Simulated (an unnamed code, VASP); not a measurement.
# Cross-check of Zr (Zirconium) between VASP and the unnamed code, part 2 of 2

Aim: how closely do two programs agree when they are given the same cell, functional and k mesh? The cell is taken from a series of runs on this material, whose earlier steps may have relaxed, scaled, displaced or heated it; both programs get it as it stands.

VASP 6.6.1 and the unnamed code.

So far: The starting structure; the unnamed code: zone-centre phonons, PBE.

### Step 3. VASP: zone-centre phonons, PBE

Level of this step: PBE; plane waves and PAW (Zr_sv) (VASP).

The same cell, functional, mesh and smearing now go to VASP, with its own data sets.

Lines of VASP's logs that name or quote its potential files are left out.

Contents of INCAR:

```
SYSTEM = Zr
PREC = Accurate
ENCUT = 500
EDIFF = 1E-08
NELM = 120
ISMEAR = 1
SIGMA = 0.2
LREAL = .FALSE.
ALGO = Normal
GGA = PE
NBANDS = 18
LASPH = .TRUE.
LORBIT = 11
LWAVE = .FALSE.
LCHARG = .FALSE.
ISIF = 2
IBRION = 8
GGA_COMPAT = .FALSE.
KPAR = 2
```

Contents of POSCAR:

```
Zr
1.0
    3.2326310705      0.0000000000      0.0000000000
   -1.6163155353      2.7995406282      0.0000000000
    0.0000000000      0.0000000000      5.1691951412
Zr
2
Direct
    0.3333333334      0.6666666668      0.2500000000
    0.6666666668      0.3333333334      0.7500000000
```

Contents of KPOINTS:

```
Automatic mesh
0
Gamma
18 18 10
0 0 0
```

Potentials, in the order of the species: Zr_sv (PBE family, release 64).

Launch:

```
mpirun -np 2 vasp_std
```

Numbers of over 12 decimals in the logs are rounded to 6 here.

The log of the run:

```text
[banner, memory and clock lines left out]
running    2 mpi-ranks, on    1 nodes
 distrk:  each k-point on    1 cores,    2 groups
 distr:  one band on    1 cores,    1 groups

 POSCAR found type information on POSCAR Zr
 POSCAR found :  1 types and       2 ions
 LDA part: xc-table for (Slater+PW92), standard interpolation
 POSCAR, INCAR and KPOINTS ok, starting setup
 FFT: planning ... GRIDC
 FFT: planning ... GRID_SOFT
 FFT: planning ... GRID
 WAVECAR not read
 entering main loop
       N       E                     dE             d eps       ncg     rms          rms(c)
DAV:   1     0.210565706512E+03    0.21057E+03   -0.13116E+04  7992   0.129E+03
DAV:   2    -0.242613699078E+01   -0.21299E+03   -0.20971E+03  9466   0.375E+02
DAV:   3    -0.173747336611E+02   -0.14949E+02   -0.14819E+02 14424   0.725E+01
DAV:   4    -0.177457975591E+02   -0.37106E+00   -0.37079E+00  9494   0.118E+01
DAV:   5    -0.177578157075E+02   -0.12018E-01   -0.12013E-01 12082   0.144E+00    0.142E+01
DAV:   6    -0.171521787734E+02    0.60564E+00   -0.95810E-01  8688   0.773E+00    0.557E+00
DAV:   7    -0.170338487459E+02    0.11833E+00   -0.62044E-01 11292   0.542E+00    0.113E+00
DAV:   8    -0.170398014214E+02   -0.59527E-02   -0.40133E-02 10536   0.152E+00    0.282E-01
DAV:   9    -0.170399944539E+02   -0.19303E-03   -0.18068E-03  9876   0.402E-01    0.344E-02
DAV:  10    -0.170399485302E+02    0.45924E-04   -0.48531E-05 10970   0.424E-02    0.245E-02
DAV:  11    -0.170399487721E+02   -0.24192E-06   -0.10789E-05  8936   0.375E-02    0.315E-03
DAV:  12    -0.170399488271E+02   -0.54992E-07   -0.52383E-07 11566   0.463E-03    0.292E-03
DAV:  13    -0.170399485108E+02    0.31627E-06   -0.47871E-08  8274   0.205E-03    0.982E-04
DAV:  14    -0.170399484511E+02    0.59668E-07   -0.77695E-09  5062   0.108E-03    0.290E-04
DAV:  15    -0.170399484356E+02    0.15571E-07   -0.15638E-09  4764   0.430E-04    0.117E-04
DAV:  16    -0.170399484298E+02    0.57271E-08   -0.80222E-10  4644   0.313E-04
   1 F= -.17039948E+02 E0= -.17040697E+02  d E =0.224509E-02
 Linear response reoptimize wavefunctions to high precision
DAV:   1    -0.170399484291E+02    0.71213E-09   -0.20998E-10  4836   0.110E-04
DAV:   2    -0.170399484291E+02    0.10459E-10   -0.91054E-11  4608   0.595E-05
 Linear response DOF=           2
 Linear response progress:
  Degree of freedom:   1/  2
       N       E                     dE             d eps       ncg     rms          rms(c)
RMM:   1    -0.676961636791E+00   -0.67696E+00    0.27791E+00 37957   0.134E+01
RMM:   2    -0.628664675380E+00    0.48297E-01   -0.24044E-01 57777   0.271E+00    0.230E-01
RMM:   3    -0.630028442231E+00   -0.13638E-02   -0.38951E-02 69916   0.976E-01    0.732E-02
RMM:   4    -0.632327149679E+00   -0.22987E-02   -0.49713E-03 86034   0.349E-01    0.278E-02
RMM:   5    -0.633004864128E+00   -0.67771E-03   -0.97151E-04 83952   0.153E-01    0.179E-02
RMM:   6    -0.633065365637E+00   -0.60502E-04   -0.23243E-04 90955   0.676E-02    0.202E-02
RMM:   7    -0.633062732456E+00    0.26332E-05   -0.78540E-05 89048   0.363E-02    0.113E-02
RMM:   8    -0.633004941109E+00    0.57791E-04   -0.32583E-05 82028   0.259E-02    0.170E-02
RMM:   9    -0.632952175389E+00    0.52766E-04   -0.79172E-06 86148   0.127E-02    0.151E-02
RMM:  10    -0.632934067320E+00    0.18108E-04   -0.40184E-06 82633   0.125E-02    0.426E-03
RMM:  11    -0.632928621005E+00    0.54463E-05   -0.43430E-06 91590   0.679E-03    0.183E-03
RMM:  12    -0.632933569198E+00   -0.49482E-05   -0.19807E-06 93553   0.377E-03    0.131E-03
RMM:  13    -0.632935180298E+00   -0.16111E-05   -0.81699E-07 86633   0.330E-03    0.466E-04
RMM:  14    -0.632935220144E+00   -0.39846E-07   -0.39109E-07 91836   0.212E-03    0.192E-04
RMM:  15    -0.632935299717E+00   -0.79573E-07    0.17777E-07 93844   0.153E-03    0.206E-04
RMM:  16    -0.632934998549E+00    0.30117E-06    0.61706E-07 92721   0.119E-03    0.242E-04
RMM:  17    -0.632935047341E+00   -0.48792E-07    0.66531E-07 93389   0.970E-04    0.243E-04
RMM:  18    -0.632935212971E+00   -0.16563E-06    0.78015E-07 81722   0.841E-04    0.194E-04
RMM:  19    -0.632935343813E+00   -0.13084E-06    0.81220E-07 86462   0.714E-04    0.202E-04
RMM:  20    -0.632935409026E+00   -0.65213E-07    0.83099E-07 80455   0.644E-04    0.236E-04
RMM:  21    -0.632935412777E+00   -0.37507E-08    0.79407E-07 89046   0.560E-04    0.251E-04
RMM:  22    -0.632935445299E+00   -0.32522E-07    0.76136E-07 89526   0.501E-04    0.253E-04
RMM:  23    -0.632935470831E+00   -0.25531E-07    0.72793E-07 82401   0.458E-04    0.245E-04
 first order change of Fermi-energy   0.22618E-04
 force on displaced ion       1 direction 1 :  -0.990  -0.000   0.000
 Linear response progress:
  Degree of freedom:   2/  2
       N       E                     dE             d eps       ncg     rms          rms(c)
RMM:   1    -0.790330293378E+00   -0.79033E+00    0.29821E+00 12961   0.136E+01
RMM:   2    -0.741269729655E+00    0.49061E-01   -0.25712E-01 19437   0.275E+00    0.245E-01
RMM:   3    -0.744615828163E+00   -0.33461E-02   -0.45713E-02 23484   0.988E-01    0.832E-02
RMM:   4    -0.747332732839E+00   -0.27169E-02   -0.55524E-03 26921   0.352E-01    0.346E-02
RMM:   5    -0.747663527689E+00   -0.33079E-03   -0.96478E-04 28292   0.153E-01    0.208E-02
RMM:   6    -0.747484968327E+00    0.17856E-03    0.28321E-04 28961   0.711E-02    0.107E-02
RMM:   7    -0.747482134806E+00    0.28335E-05    0.62287E-05 29369   0.367E-02    0.632E-03
RMM:   8    -0.747492740757E+00   -0.10606E-04   -0.19136E-05 29394   0.196E-02    0.197E-03
RMM:   9    -0.747479667463E+00    0.13073E-04    0.12649E-06 30056   0.114E-02    0.673E-04
RMM:  10    -0.747483267914E+00   -0.36005E-05    0.30046E-06 30710   0.648E-03    0.243E-04
RMM:  11    -0.747485803882E+00   -0.25360E-05   -0.75584E-07 30701   0.394E-03    0.155E-04
RMM:  12    -0.747488793102E+00   -0.29892E-05   -0.38167E-06 30197   0.286E-03    0.703E-05
RMM:  13    -0.747489575000E+00   -0.78190E-06   -0.48351E-06 30635   0.209E-03    0.871E-05
RMM:  14    -0.747490018217E+00   -0.44322E-06   -0.44903E-06 29293   0.163E-03    0.368E-05
[...]
RMM:  25    -0.747491505195E+00   -0.14264E-07   -0.47617E-06 28490   0.297E-04    0.600E-06
RMM:  26    -0.747491495340E+00    0.98556E-08   -0.48577E-06 28137   0.270E-04    0.975E-06
RMM:  27    -0.747491537052E+00   -0.41712E-07   -0.46183E-06 26662   0.254E-04    0.545E-06
RMM:  28    -0.747491564144E+00   -0.27092E-07   -0.47584E-06 28347   0.233E-04    0.470E-06
RMM:  29    -0.747491537098E+00    0.27046E-07   -0.45542E-06 27081   0.217E-04    0.722E-06
RMM:  30    -0.747491524202E+00    0.12896E-07   -0.45141E-06 25628   0.205E-04    0.835E-06
RMM:  31    -0.747491546816E+00   -0.22614E-07   -0.45177E-06 26498   0.196E-04    0.759E-06
RMM:  32    -0.747491542050E+00    0.47656E-08   -0.45776E-06 24476   0.187E-04    0.863E-06
 first order change of Fermi-energy  -0.14242E-03
 force on displaced ion       1 direction 3 :  -0.000  -0.000  -3.879
 Linear response finished
```

Hardware: 2 MPI ranks of Intel Xeon Platinum 8488C (Sapphire Rapids), shared host.

OUTCAR, selected parts (step 3):

```text
ion  position               nearest neighbor table
   1  0.333  0.667  0.250-   2 3.19   2 3.19   2 3.19   2 3.19   2 3.19   2 3.19
   2  0.667  0.333  0.750-   1 3.19   1 3.19   1 3.19   1 3.19   1 3.19   1 3.19

  LATTYP: Found a hexagonal cell.
 ALAT       =     3.2326310705
 C/A-ratio  =     1.5990674557

 Subroutine GETGRP returns: Found 24 space group operations
 (whereof 12 operations were pure point group operations)

The static configuration has the point symmetry D_3d.
 The point group associated with its full space group is D_6h.

 Found    222 irreducible k-points:

   k-points           NKPTS =    222   k-points in BZ     NKDIM =    222   number of bands    NBANDS=     18

   dimension x,y,z NGX =    24 NGY =   24 NGZ =   40
   dimension x,y,z NGXF=    48 NGYF=   48 NGZF=   80

   ENCUT  =  500.0 eV  36.75 Ry    6.06 a.u.   5.89  5.89  9.42*2*pi/ulx,y,z

   NELECT =      24.0000    total number of electrons

 k-points in reciprocal lattice and weights: Automatic mesh
   0.00000000  0.00000000  0.00000000       0.000
   0.05555556  0.00000000  0.00000000       0.002
   0.11111111  0.00000000  0.00000000       0.002
   0.16666667  0.00000000  0.00000000       0.002
   0.22222222 -0.00000000  0.00000000       0.002
   0.27777778 -0.00000000  0.00000000       0.002
   0.33333333 -0.00000000  0.00000000       0.002
   0.38888889 -0.00000000  0.00000000       0.002
   0.44444444 -0.00000000  0.00000000       0.002
[...]
0.33333333  0.27777778  0.50000000       0.004
   0.33333333  0.33333333  0.50000000       0.001

 average (electrostatic) potential at core
       1 -74.6911       2 -74.6911

  Total        0.0012707      0.0012707      0.0015582     -0.0000000     -0.0000000      0.0000000
  in kB        0.0435196      0.0435196      0.0533667     -0.0000000     -0.0000000      0.0000000
  external PRESSURE =       0.0468020 kB  Pullay stress =       0.0000000 kB

  energy-cutoff  :      500.00
  volume of cell :       46.78
      direct lattice vectors                 reciprocal lattice vectors
     3.232631071  0.000000000  0.000000000     0.309345539  0.178600730  0.000000000
    -1.616315535  2.799540628  0.000000000     0.000000000  0.357201460  0.000000000
     0.000000000  0.000000000  5.169195141     0.000000000  0.000000000  0.193453714

 POSITION                                       TOTAL-FORCE (eV/Angst)
 -----------------------------------------------------------------------------------
     -0.00000      1.86636      1.29230         0.000000     -0.000000      0.000000
      1.61632      0.93318      3.87690        -0.000000      0.000000      0.000000
 -----------------------------------------------------------------------------------
    total drift:                               -0.000000     -0.000000      0.000000

 Eigenvectors and eigenvalues of the dynamical matrix
 ----------------------------------------------------

   1 f  =    4.558864 THz    28.644187 2PiTHz  152.067332 cm-1    18.853938 meV
             X         Y         Z           dx          dy          dz
     -0.000000  1.866360  1.292299     0.000000    0.000000    0.707107
      1.616316  0.933180  3.876896    -0.000000    0.000000   -0.707107

   2 f  =    2.302903 THz    14.469564 2PiTHz   76.816563 cm-1     9.524036 meV
             X         Y         Z           dx          dy          dz
     -0.000000  1.866360  1.292299    -0.187350    0.681836   -0.000000
      1.616316  0.933180  3.876896     0.187350   -0.681836   -0.000000

   3 f  =    2.302903 THz    14.469564 2PiTHz   76.816563 cm-1     9.524036 meV
             X         Y         Z           dx          dy          dz
     -0.000000  1.866360  1.292299    -0.681836   -0.187350    0.000000
      1.616316  0.933180  3.876896     0.681836    0.187350    0.000000

   4 f  =    0.000000 THz     0.000000 2PiTHz    0.000002 cm-1     0.000000 meV
             X         Y         Z           dx          dy          dz
     -0.000000  1.866360  1.292299     0.019490    0.163658    0.687631
      1.616316  0.933180  3.876896     0.019490    0.163658    0.687631

   5 f  =    0.000000 THz     0.000000 2PiTHz    0.000001 cm-1     0.000000 meV
             X         Y         Z           dx          dy          dz
     -0.000000  1.866360  1.292299    -0.520709   -0.461862    0.124683
      1.616316  0.933180  3.876896    -0.520709   -0.461862    0.124683

   6 f/i=    0.000000 THz     0.000000 2PiTHz    0.000000 cm-1     0.000000 meV
             X         Y         Z           dx          dy          dz
     -0.000000  1.866360  1.292299    -0.477998    0.509803   -0.107786
      1.616316  0.933180  3.876896    -0.477998    0.509803   -0.107786

 ELASTIC MODULI CONTR FROM IONIC RELAXATION (kBar)
 Direction    XX          YY          ZZ          XY          YZ          ZX
 --------------------------------------------------------------------------------
 XX         -49.6211     49.6211     -0.0000      0.0000      0.0000      0.0000
 YY          49.6211    -49.6211      0.0000      0.0000     -0.0000      0.0000
 ZZ          -0.0000      0.0000     -0.0000     -0.0000      0.0000      0.0000
 XY           0.0000      0.0000     -0.0000    -49.6211      0.0000      0.0000
 YZ           0.0000     -0.0000      0.0000      0.0000     -0.0000      0.0000
 ZX           0.0000      0.0000      0.0000      0.0000      0.0000      0.0000
 --------------------------------------------------------------------------------
```

### Step 4. Differences

Known differences besides the potentials themselves: the cutoff is 420 eV in the unnamed code and 500 eV in VASP. Total energies have different zeros and are not compared.

The two programs side by side:

```
                  quantity  unnamed  VASP  difference
optical mode 1 to 2 (cm⁻¹)    75.3   76.8     -1.92 %
     optical mode 3 (cm⁻¹)   148.2  152.1     -2.54 %
```

Modes are paired by rising frequency, not by their patterns, so a pair may set unlike modes beside each other; they are those without the splitting of longitudinal modes.

### Step 5. Outcome

| Item | Value |
| --- | --- |
| r.m.s. difference of the optical zone-centre modes, each program's sorted by frequency (zone-centre phonons, PBE) | 2.5 cm⁻¹ |
| difference in optical mode 3 (zone-centre phonons, PBE) | -2.5 % |

**Reading.** The r.m.s. difference of the optical zone-centre modes, each program's sorted by frequency is 2.5 cm⁻¹ (zone-centre phonons, PBE). Among the rows given in per cent, the largest difference of the zone-centre phonons, PBE pair is in optical mode 3, -2.5 %. How closely two codes agree says nothing of how well the functional describes the real material.

[Lines on the potential files, build, host, timing and source positions are cut from VASP's logs without a mark.]

[Logs are printed without paths, hosts, clocks, repeated set-up lines and the standing remarks that a program may print on its own settings, such as how far it seeks lower states.]

[Hosts, paths, dates, database ids (printed as entryN), source tags and the programs' standing remarks are cut or masked in the printed files.]

[VASP runs that did not converge can be left out without a line of their own.]
